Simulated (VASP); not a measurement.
# TiRh3 (Pm-3m) in VASP: a series of runs

Aim: see how the results for TiRh3 move with the level of theory and the settings. Levels: PBEsol+D3(BJ), LDA, BLYP+D3(BJ). Tasks: single point, relaxation of cell and atoms.

Everything below comes from runs of VASP 6.6.1. Logs are shortened: lines on timing, memory, paths and dates and some standing lists are left out, and cuts for length are marked.

## 1. The structure

Symmetry: Pm-3m, No. 221, cubic system. The conventional cell has a = 3.766 Å, b = 3.766 Å, c = 3.766 Å, α = 90.00°, β = 90.00°, γ = 90.00°. Around Ti (site symmetry m-3m) lie 12 Rh at 2.66 Å. Rh (site symmetry 4/mmm) is surrounded by 4 Ti at 2.66 Å and 8 Rh at 2.66 Å.

## 2. Single point, PBEsol+D3(BJ)

The input, INCAR:

```
SYSTEM = TiRh3
PREC = Accurate ; ENCUT = 520
EDIFF = 1E-6 ; ISMEAR = -1
SIGMA = 0.15 ; LREAL = .FALSE.
LASPH = .TRUE. ; NELM = 60
ALGO = Normal ; ISIF = 2
LWAVE = .FALSE. ; LCHARG = .FALSE.
GGA = PS ; IVDW = 12
NBANDS = 36
```

The input, KPOINTS:

```
regular mesh
0
G
  7 7 7
  0 0 0
```

The input, POSCAR:

```
TiRh3
1.0
    3.7656540668      0.0000000000      0.0000000000
    0.0000000000      3.7656540668      0.0000000000
    0.0000000000      0.0000000000      3.7656540668
Ti Rh
1 3
Direct
    0.0000000000      0.0000000000      0.0000000000
    0.0000000000      0.5000000000      0.5000000000
    0.5000000000      0.0000000000      0.5000000000
    0.5000000000      0.5000000000      0.0000000000
```

Potentials or basis: VASP PAW PBE potentials, release 64 (Ti_sv, Rh_pv).

Launch:

```sh
$ cat potpaw_PBE.64/Ti_sv/POTCAR potpaw_PBE.64/Rh_pv/POTCAR > POTCAR
$ mpirun -np 1 vasp_std > vasp.out
```

OUTCAR:

```text
SYSTEM = TiRh3
   PREC = Accurate
   ENCUT = 520
   EDIFF = 1E-6
   ISMEAR = -1
   LREAL = .FALSE.
   LASPH = .TRUE.
   NELM = 60
   ISIF = 2
   GGA = PS
   IVDW = 12
 IVDW          = 12

 ion  position               nearest neighbor table
   1  0.000  0.000  0.000-   2 2.66   3 2.66   4 2.66   2 2.66   3 2.66   2 2.66   4 2.66   2 2.66
                             3 2.66   4 2.66   3 2.66   4 2.66
   2  0.000  0.500  0.500-   1 2.66   3 2.66   4 2.66   1 2.66   4 2.66   1 2.66   3 2.66   1 2.66
                             3 2.66   4 2.66   4 2.66   3 2.66
   3  0.500  0.000  0.500-   1 2.66   2 2.66   4 2.66   1 2.66   4 2.66   2 2.66   4 2.66   4 2.66
                             1 2.66   2 2.66   1 2.66   2 2.66
   4  0.500  0.500  0.000-   1 2.66   2 2.66   3 2.66   2 2.66   3 2.66   1 2.66   3 2.66   3 2.66
                             1 2.66   2 2.66   2 2.66   1 2.66

  LATTYP: Found a simple cubic cell.
 ALAT       =     3.7656540668

  Lattice vectors:

 A1 = (   3.7656540668,   0.0000000000,   0.0000000000)
 A2 = (   0.0000000000,   3.7656540668,   0.0000000000)
 A3 = (   0.0000000000,   0.0000000000,   3.7656540668)

Analysis of symmetry for initial positions (statically):
=====================================================================
 Subroutine PRICEL returns:
 Original cell was already a primitive cell.

 Routine SETGRP: Setting up the symmetry group for a
 simple cubic supercell.

 Subroutine GETGRP returns: Found 48 space group operations
 (whereof 48 operations were pure point group operations)
 out of a pool of 48 trial point group operations.

The static configuration has the point symmetry O_h .

Analysis of symmetry for dynamics (positions and initial velocities):
=====================================================================
 Subroutine PRICEL returns:
 Original cell was already a primitive cell.

 Routine SETGRP: Setting up the symmetry group for a
 simple cubic supercell.

 Subroutine GETGRP returns: Found 48 space group operations
 (whereof 48 operations were pure point group operations)
 out of a pool of 48 trial point group operations.

The dynamic configuration has the point symmetry O_h .

 Subroutine INISYM returns: Found 48 space group operations
 (whereof 48 operations are pure point group operations),
[... 89 lines left out ...]
   ISPIN  =      1    spin polarized calculation?
   LNONCOLLINEAR =      F non collinear calculations
   LSORBIT =      F    spin-orbit coupling
   LASPH  =      T    aspherical Exc in radial PAW
   ENCUT  =  520.0 eV  38.22 Ry    6.18 a.u.   7.00  7.00  7.00*2*pi/ulx,y,z
   NELM   =     60;   NELMIN=  2; NELMDL= -5     # of ELM steps
   EDIFF  = 0.1E-05   stopping-criterion for ELM
   LREAL  =      F    real-space projection
   EDIFFG = 0.1E-04   stopping-criterion for IOM
   NSW    =      0    number of steps for IOM
   IBRION =     -1    ionic relax: 0-MD 1-quasi-New 2-CG
   NFREE  =      0    steps in history (QN), initial steepest desc. (CG)
   ISIF   =      2    stress and relaxation
   ISYM   =      2    0-nonsym 1-usesym 2-fastsym
   POTIM  = 0.5000    time-step for ionic-motion
   TEBEG  =    0.0;   TEEND  =   0.0 temperature during run
   PSTRESS=    0.0 pullay stress
   NELECT =      57.0000    total number of electrons
   NUPDOWN=      -1.0000    fix difference up-down
   EMIN   =  10.00;   EMAX   =-10.00  energy-range for DOS
   EFERMI =   0.00;   METHOD = LEGACY
   ISMEAR =    -1;   SIGMA  =   0.15  broadening in eV -4-tet -1-fermi 0-gaus
   EFERMI_NEDOS =   21; number of points for ismear=-14 and -15
   IALGO  =     38    algorithm
   IMIX   =      4    mixing-type and parameters
     AMIX     =   0.40;   BMIX     =  1.00
     AMIX_MAG =   1.60;   BMIX_MAG =  1.00
  volume/ion in A,a.u.               =      13.35        90.09
  Fermi-wavevector in a.u.,A,eV,Ry     =   1.673116  3.161731 38.087018  2.799317
  Thomas-Fermi vector in A             =   2.758144
   LORBIT       =      0    0 simple, 1 ext, 2 COOP (PROOUT), +10 PAW based schemes
   GGA     = PS    functional components
   LHFCALC =     F    Hartree Fock is set to
   AEXX    =    0.0000 exact exchange contribution
   IVDW    =    12    specifies the selected vdW correction
   LEPSILON=     F    determine dielectric tensor
   LRPA    =     F    only Hartree local field effects (RPA)
 non-spin polarized calculation
  energy-cutoff  :      520.00
  volume of cell :       53.40
 maximum number of plane-waves:      1449
   NGX = 15   NGY = 15   NGZ = 15

 number of electron      57.0000017 magnetization

 Free energy of the ion-electron system (eV)
  ---------------------------------------------------
  ext. energy  EPLUGINS =         0.00000000
  ---------------------------------------------------
  free energy    TOTEN  =       -35.39350050 eV

  energy without entropy =      -35.14701193  energy(sigma->0) =      -35.27025622

 E-fermi :  11.8617     XC(G=0): -14.0461

 val. band max:       11.8603242279   @ k =   0.1429   0.1429   0.1429
 cond. band min:      11.9042091809   @ k =   0.1429   0.1429   0.0000
 fundamental gap:      0.0438849530
 Fermi energy:        11.8616775062

 k-point     1 :       0.0000    0.0000    0.0000
  band No.  band energies     occupation
      1     -44.7985      2.00000
      2     -34.7975      2.00000
      3     -34.7975      2.00000
      4     -34.7975      2.00000
      5     -34.4568      2.00000
      6     -34.4568      2.00000
[... 769 lines left out ...]
     35      15.1433      0.00000
     36      15.1502      0.00000

------------------------ aborting loop because EDIFF is reached ----------------------------------------

 Edisp (eV)   -2.64431

 E8    (eV) :    -1.8001

  FORCE on cell =-STRESS in cart. coord.  units (eV):
  Direction    XX          YY          ZZ          XY          YZ          ZX
  --------------------------------------------------------------------------------------
  -------------------------------------------------------------------------------------
  Total      -0.00309    -0.00309    -0.00309     0.00000    -0.00000     0.00000
  in kB      -0.09263    -0.09263    -0.09263     0.00000    -0.00000     0.00000
  external pressure =       -0.09 kB  Pullay stress =        0.00 kB

 VOLUME and BASIS-vectors are now :
 -----------------------------------------------------------------------------
  energy-cutoff  :      520.00
  volume of cell :       53.40
      direct lattice vectors                 reciprocal lattice vectors
     3.765654067  0.000000000  0.000000000     0.265558116  0.000000000  0.000000000
     0.000000000  3.765654067  0.000000000     0.000000000  0.265558116  0.000000000
     0.000000000  0.000000000  3.765654067     0.000000000  0.000000000  0.265558116

 POSITION                                       TOTAL-FORCE (eV/Angst)
 -----------------------------------------------------------------------------------
      0.00000      0.00000      0.00000         0.000000      0.000000      0.000000
      0.00000      1.88283      1.88283         0.000000      0.000000      0.000000
      1.88283      0.00000      1.88283         0.000000      0.000000      0.000000
      1.88283      1.88283      0.00000         0.000000      0.000000      0.000000
 -----------------------------------------------------------------------------------
    total drift:                                0.000000      0.000000      0.000000

  FREE ENERGIE OF THE ION-ELECTRON SYSTEM (eV)
  ---------------------------------------------------
  free  energy   TOTEN  =       -38.0378151439 eV

  energy  without entropy=      -37.7913265767  energy(sigma->0) =      -37.91457086
```

stdout:

```text
POSCAR found type information on POSCAR TiRh
 POSCAR found :  2 types and       4 ions
 scaLAPACK will be used
 -----------------------------------------------------------------------------
|                                                                             |
|                                                                             |
|     You enforced a specific xc type in the INCAR file but a different       |
|     I HOPE YOU KNOW WHAT YOU ARE DOING!                                     |
|                                                                             |
 -----------------------------------------------------------------------------

 LDA part: xc-table for (Slater+PW92), standard interpolation
 POSCAR, INCAR and KPOINTS ok, starting setup
 FFT: planning ... GRIDC
 FFT: planning ... GRID_SOFT
 FFT: planning ... GRID
 WAVECAR not read
 entering main loop
```

It took 33 s on 1 thread of Intel Xeon Platinum 8259CL at 2.50GHz (Skylake/Cascade Lake), shared host; peak memory 0.18 GiB.

What came out:

| Quantity | Value |
| --- | --- |
| Free energy | -38.0378 eV |
| Pressure | 0.0 GPa |
| Band gap on the k mesh | none (metal or under the smearing width) |
| Dispersion energy per atom | -0.661 eV |

Caveat: the PAW data sets were made with another functional, which shifts forces and pressure a little; pairwise dispersion overbinds metals, which lowers pressure and volume.

## 3. Single point, LDA

This run uses another cell than the first one, of 13.43 Å³/atom, 1.006 times its volume.

The input, INCAR:

```
SYSTEM = TiRh3
PREC = Accurate
ENCUT = 520
EDIFF = 1E-6
ISMEAR = -1
SIGMA = 0.15
LREAL = .FALSE.
LASPH = .TRUE.
NELM = 60
ALGO = Normal
ISIF = 2
LWAVE = .FALSE.
LCHARG = .FALSE.
NBANDS = 36
```

KPOINTS is that of step 2.

The input, POSCAR:

```
TiRh3
1.0
    3.7729826131      0.0000000000      0.0000000000
    0.0000000000      3.7729826131      0.0000000000
    0.0000000000      0.0000000000      3.7729826131
Ti Rh
1 3
Direct
    0.0000000000      0.0000000000      0.0000000000
    0.0000000000      0.5000000000      0.5000000000
    0.5000000000      0.0000000000      0.5000000000
    0.5000000000      0.5000000000      0.0000000000
```

Potentials or basis: VASP PAW LDA potentials, release 64 (Ti_sv, Rh_pv).

Launch:

```sh
$ cat potpaw_LDA.64/Ti_sv/POTCAR potpaw_LDA.64/Rh_pv/POTCAR > POTCAR
$ mpirun -np 1 vasp_std > vasp.out
```

It took 28 s on 1 thread of Intel Xeon Platinum 8259CL at 2.50GHz (Skylake/Cascade Lake), shared host; peak memory 0.16 GiB.

The run converged. Its results:

* Free energy: -37.3304 eV
* Pressure: 0.8 GPa
* Band gap on the k mesh: none (metal or under the smearing width)

Levels at points of the mesh, in eV from the Fermi level:
| k point | band 26 | band 27 | band 28 | band 29 | band 30 | band 31 |
| --- | --- | --- | --- | --- | --- | --- |
| (0.00, 0.00, 0.00) | 0.86 | 1.36 | 1.36 | 1.36 | 2.74 | 2.74 |

(Part 1 of 2 ends here.)
